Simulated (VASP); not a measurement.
## GaCo: formation energy of V on the Co site

Aim: the formation energy and local structure of V on the Co site in GaCo. The start is a cell from a database of measured crystal structures.

Calculated with VASP 6.6.1; LDA, spin-polarised from a ferromagnetic start (one magnetic atom a cell); plane waves and PAW (Ga, Co), in the first sound run; inputs show where later runs differ.

Report form: the programs' logs are mostly left out.

**1. The host crystal**

The structure is cubic, space group Pm-3m (No. 221). Conventional cell: a = 2.878 Å, b = 2.878 Å, c = 2.878 Å, α = 90.00°, β = 90.00°, γ = 90.00°. Nearest to Ga lie 8 Co at 2.49 Å. Co has 8 Ga at 2.49 Å nearest. Farther neighbours are not listed.

**2. The host at zero pressure**

The later steps need the crystal at this functional's own lattice; a raised cutoff keeps the stress reliable while the cell changes.

Input file INCAR:

```
SYSTEM = GaCo
PREC = Accurate
ENCUT = 350
EDIFF = 1E-06
NELM = 120
ISMEAR = 1
SIGMA = 0.15
LREAL = .FALSE.
ALGO = Normal
GGA = CA
NBANDS = 15
ISPIN = 2
MAGMOM = 0 2
LASPH = .TRUE.
LMAXMIX = 4
LORBIT = 11
LWAVE = .FALSE.
LCHARG = .FALSE.
KPAR = 4
IBRION = 2
NSW = 40
ISIF = 3
EDIFFG = -0.02
POTIM = 0.4
```

Input file POSCAR:

```
GaCo
1.0
    2.8780000000      0.0000000000      0.0000000000
    0.0000000000      2.8780000000      0.0000000000
    0.0000000000      0.0000000000      2.8780000000
Ga Co
1 1
Direct
    0.5000000000      0.5000000000      0.5000000000
    0.0000000000      0.0000000000      0.0000000000
```

Input file KPOINTS:

```
Automatic mesh
0
Gamma
11 11 11
0 0 0
```

PAW data sets: Ga and Co (LDA family, release 64).

Launch:

```console
$ mpirun -np 4 vasp_std
```

Wall time 10 s (4 MPI ranks of Intel Xeon 6975P-C (Granite Rapids), shared host); peak memory 0.5 GiB.

The moments of the start collapse, so the state is non-magnetic; other starts or orders were not tried. The data set Ga keeps the semicore shell frozen, which is cheaper and a little less accurate. The run keeps the 48 symmetry operations of its start, so it cannot find a distortion of lower symmetry.

The steps of the relaxation:

```csv
step,energy less that of the first step (eV),largest force (eV/Å),pressure (GPa),volume (Å³)
1,0.0000,0.0000,-13.52,23.84
2,-0.0405,0.0000,11.69,21.17
3,-0.0752,0.0000,-0.08,22.18
```

```csv
"conventional cell, symmetrised",before,after,change
a (Å),2.878,2.810,-2.4 %
b (Å),2.878,2.810,-2.4 %
c (Å),2.878,2.810,-2.4 %
volume (Å³/atom),11.92,11.09,-7.0 %
```

Final coordinates:

```xyz
2
Lattice="2.8097 0.0000 0.0000 0.0000 2.8097 0.0000 0.0000 0.0000 2.8097" Properties=species:S:1:pos:R:3 pbc="T T T"
Ga    1.4049    1.4049    1.4049
Co    0.0000    0.0000    0.0000
```

Numbers from this step:

```yaml
electronic_cycles: 33
electrons: 12
free_energy_toten: -12.60 eV
energy_at_zero_smearing: -12.60 eV
fermi_energy: 8.493 eV
metallic: yes
```

The spin moment in the PAW sphere vanishes on all atoms.

The run ended after 3 ionic steps, 0.075 eV below its first step, once forces and stress met EDIFFG = -0.02.

**3. Relax the host again, on a new basis**

The volume changed by more than 5 %, so the plane waves of the start no longer fit; a second relaxation removes that error.

INCAR, as its differences from that of step 2:

```diff
@@ -20,3 +20,3 @@
 IBRION = 2
-NSW = 40
+NSW = 30
 ISIF = 3
```

Input file POSCAR:

```
GaCo
1.0
    2.8097139547      0.0000000000      0.0000000000
    0.0000000000      2.8097139547      0.0000000000
    0.0000000000      0.0000000000      2.8097139547
Ga Co
1 1
Direct
    0.5000000000      0.5000000000      0.5000000000
    0.0000000000      0.0000000000      0.0000000000
```

Input file KPOINTS:

```
Automatic mesh
0
Gamma
12 12 12
0 0 0
```

Launch:

```console
$ mpirun -np 4 vasp_std
```

Run time: 6.4 s. Hardware: 4 MPI ranks; peak memory 0.49 GiB; 18 s of CPU time.

Little changed from the start: no atom moved by 0.005 Å and no cell edge by 0.1 %.

This step gave:

```
electronic cycles                                 : 13
Fermi energy                                      : 8.503 eV
moment of the cell, from the last line of the log : 0 μB
```

The start already met the threshold, so nothing moved.

**4. The supercell without the defect**

This step: LDA, spin-polarised from a ferromagnetic start; plane waves and PAW (Ga, Co) (VASP 6.6.1).

System of this step: GaCo. Symmetry: Pm-3m, No. 221, cubic system. The conventional cell has a = 2.810 Å, b = 2.810 Å, c = 2.810 Å, α = 90.00°, β = 90.00°, γ = 90.00°. Ga has 8 Co at 2.43 Å nearest. Co has 8 Ga at 2.43 Å nearest. Farther neighbours are not listed.

The same cell, mesh and cutoff without the defect give the energy to subtract and, in a gapped host, the band edges to count from, so that most errors cancel.

Input file INCAR:

```
SYSTEM = GaCo
PREC = Normal
ENCUT = 300
EDIFF = 1E-05
NELM = 120
ISMEAR = 1
SIGMA = 0.2
LREAL = Auto
ALGO = Fast
GGA = CA
NBANDS = 139
ISPIN = 2
MAGMOM = 0 0 0 0 0 0 0 0 0 0 0 0 0 0 0 0 2 2 2 2 2 2 2 2 2 2 2 2 2 2 2 2
LASPH = .TRUE.
LMAXMIX = 4
LORBIT = 11
LWAVE = .FALSE.
LCHARG = .FALSE.
KPAR = 4
```

Input file POSCAR:

```
GaCo
1.0
    0.0000000000      5.6194279094      5.6194279094
    5.6194279094      0.0000000000      5.6194279094
    5.6194279094      5.6194279094      0.0000000000
Ga Co
16 16
Direct
    0.1250000000      0.1250000000      0.1250000000
    0.6250000000      0.1250000000      0.1250000000
    0.1250000000      0.6250000000      0.1250000000
    0.1250000000      0.1250000000      0.6250000000
    0.3750000000      0.3750000000      0.3750000000
    0.6250000000      0.6250000000      0.1250000000
    0.6250000000      0.1250000000      0.6250000000
    0.8750000000      0.3750000000      0.3750000000
    0.1250000000      0.6250000000      0.6250000000
    0.3750000000      0.8750000000      0.3750000000
    0.3750000000      0.3750000000      0.8750000000
    0.6250000000      0.6250000000      0.6250000000
    0.8750000000      0.8750000000      0.3750000000
    0.8750000000      0.3750000000      0.8750000000
    0.3750000000      0.8750000000      0.8750000000
    0.8750000000      0.8750000000      0.8750000000
    0.0000000000      0.0000000000      0.0000000000
    0.5000000000      0.0000000000      0.0000000000
    0.0000000000      0.5000000000      0.0000000000
    0.0000000000      0.0000000000      0.5000000000
    0.2500000000      0.2500000000      0.2500000000
    0.5000000000      0.5000000000      0.0000000000
    0.5000000000      0.0000000000      0.5000000000
    0.7500000000      0.2500000000      0.2500000000
    0.0000000000      0.5000000000      0.5000000000
    0.2500000000      0.7500000000      0.2500000000
    0.2500000000      0.2500000000      0.7500000000
    0.5000000000      0.5000000000      0.5000000000
    0.7500000000      0.7500000000      0.2500000000
    0.7500000000      0.2500000000      0.7500000000
    0.2500000000      0.7500000000      0.7500000000
    0.7500000000      0.7500000000      0.7500000000
```

Input file KPOINTS:

```
Automatic mesh
0
Gamma
4 4 4
0 0 0
```

Launch:

```console
$ mpirun -np 4 vasp_std
```

Run time: 73 s. Hardware: 4 MPI ranks; peak memory 1.4 GiB; 3.9 min of CPU time.

This step gave:

| Item | Value |
| --- | --- |
| electronic cycles | 15 |
| electrons | 192 |
| free energy (TOTEN) | -201.5764 eV |
| energy at zero smearing | -201.5736 eV |
| Fermi energy | 8.518 eV |
| moment of the cell, from the last line of the log | 0.0069 μB |

Spin moment in the PAW sphere by element, in μB:

```csv
element,atoms,mean,spread (r.m.s.),least,largest
Ga,16,0.0000,0.0000,0.0000,0.0000
Co,16,0.0030,0.0000,0.0030,0.0030
```

The atoms farthest from the mean of their element:

```csv
atom,"x, y, z (Å)",spin moment in the PAW sphere (μB)
Ga1,"1.40, 1.40, 1.40",0.0000
Ga2,"1.40, 4.21, 4.21",0.0000
Ga3,"4.21, 1.40, 4.21",0.0000
Ga4,"4.21, 4.21, 1.40",0.0000
Ga5,"4.21, 4.21, 4.21",0.0000
Ga6,"4.21, 4.21, 7.02",0.0000
Ga7,"4.21, 7.02, 4.21",0.0000
Ga8,"4.21, 7.02, 7.02",0.0000
```

The total moment is the log's last value; OUTCAR's line is one cycle older.

The host is treated as a metal, as its relaxation found a gap under 0.3 eV or none, and only the neutral defect is run.

**5. Reference V**

This step: LDA, no spin polarisation; plane waves and PAW (V) (VASP 6.6.1).

System of this step: V. The structure is cubic, space group Im-3m (No. 229). Conventional cell: a = 3.020 Å, b = 3.020 Å, c = 3.020 Å, α = 90.00°, β = 90.00°, γ = 90.00°. Nearest to V lie 8 V at 2.62 Å.

The reference for V is its crystal, relaxed at the cutoff of the large cell.

Input file INCAR:

```
SYSTEM = V
PREC = Normal
ENCUT = 300
EDIFF = 1E-05
NELM = 120
ISMEAR = 1
SIGMA = 0.1
LREAL = Auto
ALGO = Fast
GGA = CA
NBANDS = 8
LASPH = .TRUE.
LORBIT = 11
LWAVE = .FALSE.
LCHARG = .FALSE.
KPAR = 4
IBRION = 2
NSW = 25
ISIF = 3
EDIFFG = -0.02
POTIM = 0.4
```

Input file POSCAR:

```
V
1.0
   -1.5100000000      1.5100000000      1.5100000000
    1.5100000000     -1.5100000000      1.5100000000
    1.5100000000      1.5100000000     -1.5100000000
V
1
Direct
    0.0000000000      0.0000000000      0.0000000000
```

Input file KPOINTS:

```
Automatic mesh
0
Gamma
12 12 12
0 0 0
```

The projector-augmented-wave data sets are V (LDA family, release 64).

Launch:

```console
$ mpirun -np 4 vasp_std
```

Elapsed: 3.8 s, on 4 MPI ranks; peak memory 0.38 GiB; 10 s of CPU time.

This run has no spin polarisation, although V can carry a moment. Its electron count is odd, so without a moment it is a metal by construction. After so large a change of volume the plane waves of the start cell no longer fit, so the final stress carries a basis-set error. The data set V keeps the semicore shell frozen, which is cheaper and a little less accurate.

Step by step:

```csv
step,energy less that of the first step (eV),largest force (eV/Å),pressure (GPa),volume (Å³)
1,0.0000,0.0000,-19.54,13.77
2,-0.0330,0.0000,22.27,11.26
3,-0.0985,0.0000,-0.43,12.30
4,-0.0985,0.0000,0.26,12.28
5,-0.0985,0.0000,-0.46,12.30
6,-0.0985,0.0000,0.01,12.29
```

```csv
"conventional cell, symmetrised",before,after,change
a (Å),3.020,2.907,-3.7 %
b (Å),3.020,2.907,-3.7 %
c (Å),3.020,2.907,-3.7 %
volume (Å³/atom),13.77,12.29,-10.8 %
```

The relaxed structure:

```xyz
1
Lattice="-1.4536 1.4536 1.4536 1.4536 -1.4536 1.4536 1.4536 1.4536 -1.4536" Properties=species:S:1:pos:R:3 pbc="T T T"
V     0.0000    0.0000    0.0000
```

This step gave:

```
electronic cycles   : 37
electrons           : 5
free energy (TOTEN) : -9.956 eV
Fermi energy        : 6.943 eV
```

The run ended after 6 ionic steps, 0.098 eV below its first step, once forces and stress met EDIFFG = -0.02.

Energy at zero smearing: -9.95568 eV.

**6. Reference Co**

This step: LDA, spin-polarised from a ferromagnetic start; plane waves and PAW (Co) (VASP 6.6.1).

System of this step: Co. It takes space group P6_3/mmc (No. 194, hexagonal). The conventional cell has a = 2.510 Å, b = 2.510 Å, c = 4.071 Å, α = 90.00°, β = 90.00°, γ = 120.00°. Nearest to Co lie 12 Co at 2.50 to 2.51 Å.

The reference for Co is its crystal, relaxed at the cutoff of the large cell.

INCAR, as its differences from that of step 5:

```diff
@@ -1,2 +1,2 @@
-SYSTEM = V
+SYSTEM = Co
 PREC = Normal
@@ -10,4 +10,7 @@
 GGA = CA
-NBANDS = 8
+NBANDS = 18
+ISPIN = 2
+MAGMOM = 1.7 1.7
 LASPH = .TRUE.
+LMAXMIX = 4
 LORBIT = 11
```

Input file POSCAR:

```
Co
1.0
    2.5100000000      0.0000000000      0.0000000000
   -1.2550000000      2.1737237635      0.0000000000
    0.0000000000      0.0000000000      4.0712200000
Co
2
Direct
    0.0000000000      0.0000000000      0.0000000000
    0.3333333333      0.6666666667      0.5000000000
```

Input file KPOINTS:

```
Automatic mesh
0
Gamma
12 12 7
0 0 0
```

The projector-augmented-wave data sets are Co (LDA family, release 64).

Launch:

```console
$ mpirun -np 4 vasp_std
```

Wall time 16 s (4 MPI ranks); peak memory 0.44 GiB; 49 s of CPU time.

The magnetic state follows from one typed start and may not be the lowest. The run keeps the 24 symmetry operations of its start, so it cannot find a distortion of lower symmetry.

Relaxation path:

```csv
step,energy less that of the first step (eV),largest force (eV/Å),pressure (GPa),volume (Å³)
1,0.0000,0.0000,-23.23,22.21
2,-0.0599,0.0000,26.89,18.32
3,-0.1893,0.0000,-0.31,19.94
4,-0.1893,0.0000,0.25,19.89
5,-0.1893,0.0000,-0.24,19.93
```

```csv
"conventional cell, symmetrised",before,after,change
a (Å),2.510,2.425,-3.4 %
b (Å),2.510,2.425,-3.4 %
c (Å),4.071,3.914,-3.9 %
volume (Å³/atom),11.11,9.96,-10.3 %
```

The relaxed structure:

```xyz
2
Lattice="2.4246 0.0000 0.0000 -1.2123 2.0998 0.0000 0.0000 0.0000 3.9138" Properties=species:S:1:pos:R:3 pbc="T T T"
Co    0.0000    0.0000    0.0000
Co    0.0000    1.3999    1.9569
```

This step gave:

* electronic cycles: 45
* electrons: 18
* free energy (TOTEN): -16.28 eV
* energy at zero smearing: -16.28 eV
* Fermi energy: 11.16 eV
* moment of the cell, from the last line of the log: 2.984 μB

Spin moment in the PAW sphere by atom:

```csv
atom,spin moment in the PAW sphere (μB)
Co1,1.48
Co2,1.48
```

The run ended after 5 ionic steps, 0.189 eV below its first step, once forces and stress met EDIFFG = -0.02.

Energy at zero smearing: -16.27747 eV.

**7. Reference Ga**

This step: LDA; plane waves and PAW (Ga) (VASP 6.6.1).

System of this step: Ga. It takes space group Cmce (No. 64, orthorhombic). Conventional cell: a = 4.432 Å, b = 7.598 Å, c = 4.556 Å, α = 90.00°, β = 90.00°, γ = 90.00°. Nearest to Ga lie 7 Ga at 2.49 to 2.75 Å.

Ga is not exchanged here; its energy serves the host's formation enthalpy.

Input file INCAR:

```
SYSTEM = Ga
PREC = Normal
ENCUT = 300
EDIFF = 1E-05
NELM = 120
ISMEAR = 1
SIGMA = 0.1
LREAL = Auto
ALGO = Fast
GGA = CA
NBANDS = 12
LORBIT = 11
LWAVE = .FALSE.
LCHARG = .FALSE.
KPAR = 4
LASPH = .TRUE.
IBRION = 2
NSW = 25
ISIF = 3
EDIFFG = -0.02
POTIM = 0.4
```

Input file POSCAR:

```
Ga
1.0
    2.2160233304     -3.7989918401      0.0000000000
    2.2160233304      3.7989918401      0.0000000000
    0.0000000000      0.0000000000      4.5555035300
Ga
4
Direct
    0.6556957200      0.3443042800      0.4154013900
    0.8443042800      0.1556957200      0.9154013900
    0.3443042800      0.6556957200      0.5845986100
    0.1556957200      0.8443042800      0.0845986100
```

Input file KPOINTS:

```
Automatic mesh
0
Gamma
7 7 6
0 0 0
```

The projector-augmented-wave data sets are Ga (LDA family, release 64).

Launch:

```console
$ mpirun -np 4 vasp_std
```

It took 7.2 s on 4 MPI ranks; peak memory 0.5 GiB.

The k-mesh is coarse for a metal. The run keeps the 8 symmetry operations of its start, so it cannot find a distortion of lower symmetry.

The steps of the relaxation:

```csv
step,energy less that of the first step (eV),largest force (eV/Å),pressure (GPa),volume (Å³)
1,0.0000,0.0009,-2.07,76.70
2,-0.0169,0.0180,-0.32,74.52
3,-0.0172,0.0202,-0.01,74.19
4,-0.0172,0.0209,0.03,74.14
5,-0.0173,0.0119,0.03,74.13
```

```csv
"conventional cell, symmetrised",before,after,change
a (Å),4.432,4.382,-1.1 %
b (Å),7.598,7.518,-1.1 %
c (Å),4.556,4.501,-1.2 %
volume (Å³/atom),19.18,18.53,-3.3 %
```

The relaxed structure:

```
Ga
1.0
     2.19088   -3.75892    0.00000
     2.19088    3.75892    0.00000
     0.00000    0.00000    4.50099
Ga
4
Direct
  0.65559 0.34441 0.41541
  0.84441 0.15559 0.91541
  0.34441 0.65559 0.58459
  0.15559 0.84441 0.08459
```

Numbers from this step:

| Item | Value |
| --- | --- |
| electronic cycles | 23 |
| electrons | 12 |
| free energy (TOTEN) | -14.42 eV |
| energy at zero smearing | -14.42 eV |
| Fermi energy | 2.851 eV |

The run ended after 5 ionic steps, 0.017 eV below its first step, once forces and stress met EDIFFG = -0.02.

Energy at zero smearing: -14.42397 eV.

(Part 1 of 2 ends here.)

[Lines on the potential files, build, host, timing and source positions are cut from VASP's logs without a mark.]

[Logs are printed without paths, hosts, clocks, repeated set-up lines and the standing remarks that a program may print on its own settings, such as how far it seeks lower states.]

[Hosts, paths, dates, database ids (printed as entryN), source tags and the programs' standing remarks are cut or masked in the printed files.]

[Runs that stopped without an error message from VASP are left out.]

[In band tables of VASP the shares of atoms and orbitals are scaled to a sum of 1 inside the atoms' spheres.]
